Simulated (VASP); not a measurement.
# How a change of volume changes BaZrO3 (Pm-3m)

How do the elastic response and the band edges of BaZrO3 follow a change of volume?

Method: LDA; plane waves and PAW (Ba_sv_GW, Zr_sv, O), in the first sound run; inputs show where later runs differ, in VASP 6.6.1.

The database entry behind the starting cell differs from later determinations by our own check (0.1 to 0.3 % short, probably kX units), so it need not match the best structure at ambient conditions.

## 1. Set-up

It takes space group Pm-3m (No. 221, cubic). Conventional cell: a = 4.181 Å, b = 4.181 Å, c = 4.181 Å, α = 90.00°, β = 90.00°, γ = 90.00°. Ba has 12 O at 2.96 Å nearest. Nearest to Zr lie 6 O at 2.09 Å. Nearest to O lie 2 Zr at 2.09 Å and 4 Ba at 2.96 Å. Farther neighbours and most contacts between anions are not listed.

Coordinates:

```cif
data_structure
_symmetry_space_group_name_H-M 'Pm-3m'
_symmetry_Int_Tables_number 221
_cell_length_a 4.1815
_cell_length_b 4.1815
_cell_length_c 4.1815
_cell_angle_alpha 90.000
_cell_angle_beta 90.000
_cell_angle_gamma 90.000
_cell_volume 73.11
loop_
_atom_site_label
_atom_site_type_symbol
_atom_site_symmetry_multiplicity
_atom_site_Wyckoff_symbol
_atom_site_fract_x
_atom_site_fract_y
_atom_site_fract_z
_atom_site_occupancy
Ba1 Ba 1 b 0.50000 0.50000 0.50000 1
Zr1 Zr 1 a 0.00000 0.00000 0.00000 1
O1 O 3 d 0.50000 0.00000 0.00000 1
```

## 2. Relax the crystal, LDA

The series starts from the cell that this level prefers, so that zero strain is near zero stress.

This step took 2 runs in a row; the last is shown.

Level: LDA; plane waves and PAW (Ba_sv_GW, Zr_sv, O).

INCAR

```
SYSTEM = BaZrO3
PREC = Accurate
ENCUT = 600
EDIFF = 1E-07
NELM = 120
ISMEAR = 0
SIGMA = 0.02
LREAL = .FALSE.
ALGO = Normal
GGA = CA
NBANDS = 26
LASPH = .TRUE.
LORBIT = 11
LWAVE = .FALSE.
LCHARG = .FALSE.
KPAR = 16
IBRION = 2
NSW = 40
ISIF = 3
EDIFFG = -0.005
POTIM = 0.4
```

POSCAR

```
BaZrO3
1.0
    4.1497518169      0.0000000000      0.0000000000
    0.0000000000      4.1497518169      0.0000000000
    0.0000000000      0.0000000000      4.1497518169
Ba Zr O
1 1 3
Direct
    0.5000000000      0.5000000000      0.5000000000
    0.0000000000      0.0000000000      0.0000000000
    0.5000000000      0.0000000000      0.0000000000
    0.0000000000      0.5000000000      0.0000000000
    0.0000000000      0.0000000000      0.5000000000
```

KPOINTS

```
Automatic mesh
0
Gamma
7 7 7
0 0 0
```

Potentials, in the order of the species: Ba_sv_GW, Zr_sv and O (LDA family, release 64).

The run is started by

```console
> mpirun -np 16 vasp_std
```

The log of the run:

```text
[banner, memory and clock lines left out]
running   16 mpi-ranks, on    1 nodes
[...]
|                                                                             |
|           W    W    AA    RRRRR   N    N  II  N    N   GGGG   !!!           |
|           W    W   A  A   R    R  NN   N  II  NN   N  G    G  !!!           |
|           W    W  A    A  R    R  N N  N  II  N N  N  G       !!!           |
|           W WW W  AAAAAA  RRRRR   N  N N  II  N  N N  G  GGG   !            |
|           WW  WW  A    A  R   R   N   NN  II  N   NN  G    G                |
|           W    W  A    A  R    R  N    N  II  N    N   GGGG   !!!           |
|                                                                             |
|     For optimal performance we recommend to set                             |
|       NCORE = 2 up to number-of-cores-per-socket                            |
|     NCORE specifies how many cores store one orbital (NPAR=cpu/NCORE).      |
|     This setting can greatly improve the performance of VASP for DFT.       |
[...]
|     Unfortunately you need to use the default for GW and RPA                |
|     calculations (for HF NCORE is supported but not extensively tested      |
|     yet).                                                                   |
|                                                                             |

 LDA part: xc-table for (Slater(with rela. corr.)+CA(PZ))
 , standard interpolation
 POSCAR, INCAR and KPOINTS ok, starting setup
[...]
entering main loop
       N       E                     dE             d eps       ncg     rms          rms(c)
DAV:   1     0.557758024736E+03    0.55776E+03   -0.20865E+04  1040   0.177E+03
DAV:   2     0.304804789352E+01   -0.55471E+03   -0.54052E+03  1448   0.434E+02
DAV:   3    -0.545921841944E+02   -0.57640E+02   -0.52645E+02  1414   0.170E+02
DAV:   4    -0.574973401835E+02   -0.29052E+01   -0.28963E+01  1832   0.329E+01
[...]
DAV:  15    -0.487774846027E+02    0.15614E-05   -0.56394E-06  1516   0.153E-02    0.851E-02
DAV:  16    -0.487774843112E+02    0.29156E-06   -0.85950E-07  1520   0.692E-03    0.395E-02
DAV:  17    -0.487774842166E+02    0.94596E-07   -0.24834E-07  1146   0.308E-03
   1 F= -.48777484E+02 E0= -.48777484E+02  d E =-.487775E+02
[...]
reached required accuracy - stopping structural energy minimisation
```

It took 8.2 s on 16 MPI ranks of Intel Xeon Platinum 8488C (Sapphire Rapids), shared host; peak memory 3.9 GiB.

Lines that name or quote the potential files are left out of all logs, and their timing lines are given in words.

From OUTCAR (step 2):

```text
  Total        0.0062367      0.0062367      0.0062367     -0.0000000      0.0000000     -0.0000000
  in kB        0.1398299      0.1398299      0.1398299     -0.0000000      0.0000000     -0.0000000
  external PRESSURE =       0.1398299 kB  Pullay stress =       0.0000000 kB

 POSITION                                       TOTAL-FORCE (eV/Angst)
 -----------------------------------------------------------------------------------
      2.07488      2.07488      2.07488         0.000000      0.000000      0.000000
      0.00000      0.00000      0.00000         0.000000      0.000000      0.000000
      2.07488      0.00000      0.00000         0.000000      0.000000      0.000000
      0.00000      2.07488      0.00000         0.000000      0.000000      0.000000
      0.00000      0.00000      2.07488         0.000000      0.000000      0.000000
 -----------------------------------------------------------------------------------
    total drift:                                0.000000      0.000000     -0.000000

  FREE ENERGIE OF THE ION-ELECTRON SYSTEM (eV)
  ---------------------------------------------------
  free  energy   TOTEN  =       -48.7774842166 eV

  energy  without entropy=      -48.7774842166  energy(sigma->0) =      -48.77748422

 reached required accuracy - stopping structural energy minimisation

[... 3 further parts left out ...]
[key lines of the parts left out:]
E-fermi :   5.1918
```

This run gave:

* energy(sigma→0) of the program: -48.7775 eV
* stress, compression positive: xx, yy, zz 0.01, 0.01, 0.01 GPa
* volume: 71.461 Å³
* ionic steps: 1

## 3. Relax at fixed volume, LDA

One member in full: the volume is scaled by 0.96, and shape and atoms relax at that volume.

Level: LDA; plane waves and PAW (Ba_sv_GW, Zr_sv, O).

INCAR: that of step 2 with these lines changed.

```diff
@@ -15,7 +15,7 @@
 LCHARG = .FALSE.
-KPAR = 16
+KPAR = 4
 IBRION = 2
 NSW = 40
-ISIF = 3
-EDIFFG = -0.005
+ISIF = 4
+EDIFFG = -0.004
 POTIM = 0.4
```

POSCAR: that of step 2 with these lines changed.

```diff
@@ -2,5 +2,5 @@
 1.0
-    4.1497518169      0.0000000000      0.0000000000
-    0.0000000000      4.1497518169      0.0000000000
-    0.0000000000      0.0000000000      4.1497518169
+    4.0936672145      0.0000000000      0.0000000000
+    0.0000000000      4.0936672145      0.0000000000
+    0.0000000000      0.0000000000      4.0936672145
 Ba Zr O
```

KPOINTS is that of step 2.

The run is started by

```console
> mpirun -np 4 vasp_std
```

The log of the run:

```text
[banner, memory and clock lines left out]
running    4 mpi-ranks, on    1 nodes
[...]
LDA part: xc-table for (Slater(with rela. corr.)+CA(PZ))
 , standard interpolation
 POSCAR, INCAR and KPOINTS ok, starting setup
[...]
entering main loop
       N       E                     dE             d eps       ncg     rms          rms(c)
DAV:   1     0.560551479623E+03    0.56055E+03   -0.21039E+04  1040   0.178E+03
DAV:   2     0.687661502278E+00   -0.55986E+03   -0.54577E+03  1456   0.435E+02
DAV:   3    -0.548904751582E+02   -0.55578E+02   -0.52009E+02  1436   0.173E+02
DAV:   4    -0.573431683084E+02   -0.24527E+01   -0.24467E+01  1836   0.316E+01
[...]
DAV:  18    -0.487039600726E+02    0.44324E-06   -0.41121E-07  1264   0.435E-03    0.716E-02
DAV:  19    -0.487039598029E+02    0.26969E-06   -0.66667E-07  1442   0.566E-03    0.185E-02
DAV:  20    -0.487039597801E+02    0.22718E-07   -0.89819E-08   720   0.245E-03
   1 F= -.48703960E+02 E0= -.48703960E+02  d E =-.487040E+02
[...]
reached required accuracy - stopping structural energy minimisation
```

It took 15 s on 4 MPI ranks; peak memory 0.86 GiB.

From OUTCAR (step 3):

```text
  Total        3.3628118      3.3628118      3.3628118      0.0000000     -0.0000000     -0.0000000
  in kB       78.5372232     78.5372232     78.5372232      0.0000000     -0.0000000     -0.0000000
  external PRESSURE =      78.5372232 kB  Pullay stress =       0.0000000 kB

 POSITION                                       TOTAL-FORCE (eV/Angst)
 -----------------------------------------------------------------------------------
      2.04683      2.04683      2.04683         0.000000      0.000000      0.000000
      0.00000      0.00000      0.00000         0.000000      0.000000      0.000000
      2.04683      0.00000      0.00000         0.000000      0.000000      0.000000
      0.00000      2.04683      0.00000         0.000000      0.000000      0.000000
      0.00000      0.00000      2.04683         0.000000      0.000000      0.000000
 -----------------------------------------------------------------------------------
    total drift:                                0.000000      0.000000     -0.000000

  FREE ENERGIE OF THE ION-ELECTRON SYSTEM (eV)
  ---------------------------------------------------
  free  energy   TOTEN  =       -48.7039597801 eV

  energy  without entropy=      -48.7039597801  energy(sigma->0) =      -48.70395978

[... 2 parts as in an earlier step ...]

[... 2 further parts left out ...]
[key lines of the parts left out:]
E-fermi :   5.5690
```

Read from the output:

| Item | Value |
| --- | --- |
| energy(sigma→0) of the program | -48.7040 eV |
| stress, compression positive | xx, yy, zz 7.85, 7.85, 7.85 GPa |
| ionic steps | 1 |

[end of part 1 of 3]

[Lines on the potential files, build, host, timing and source positions are cut from VASP's logs without a mark.]

[Logs are printed without paths, hosts, clocks, repeated set-up lines and the standing remarks that a program may print on its own settings, such as how far it seeks lower states.]

[Hosts, paths, dates, database ids (printed as entryN), source tags and the programs' standing remarks are cut or masked in the printed files.]

[In band tables of VASP the shares of atoms and orbitals are scaled to a sum of 1 inside the atoms' spheres.]
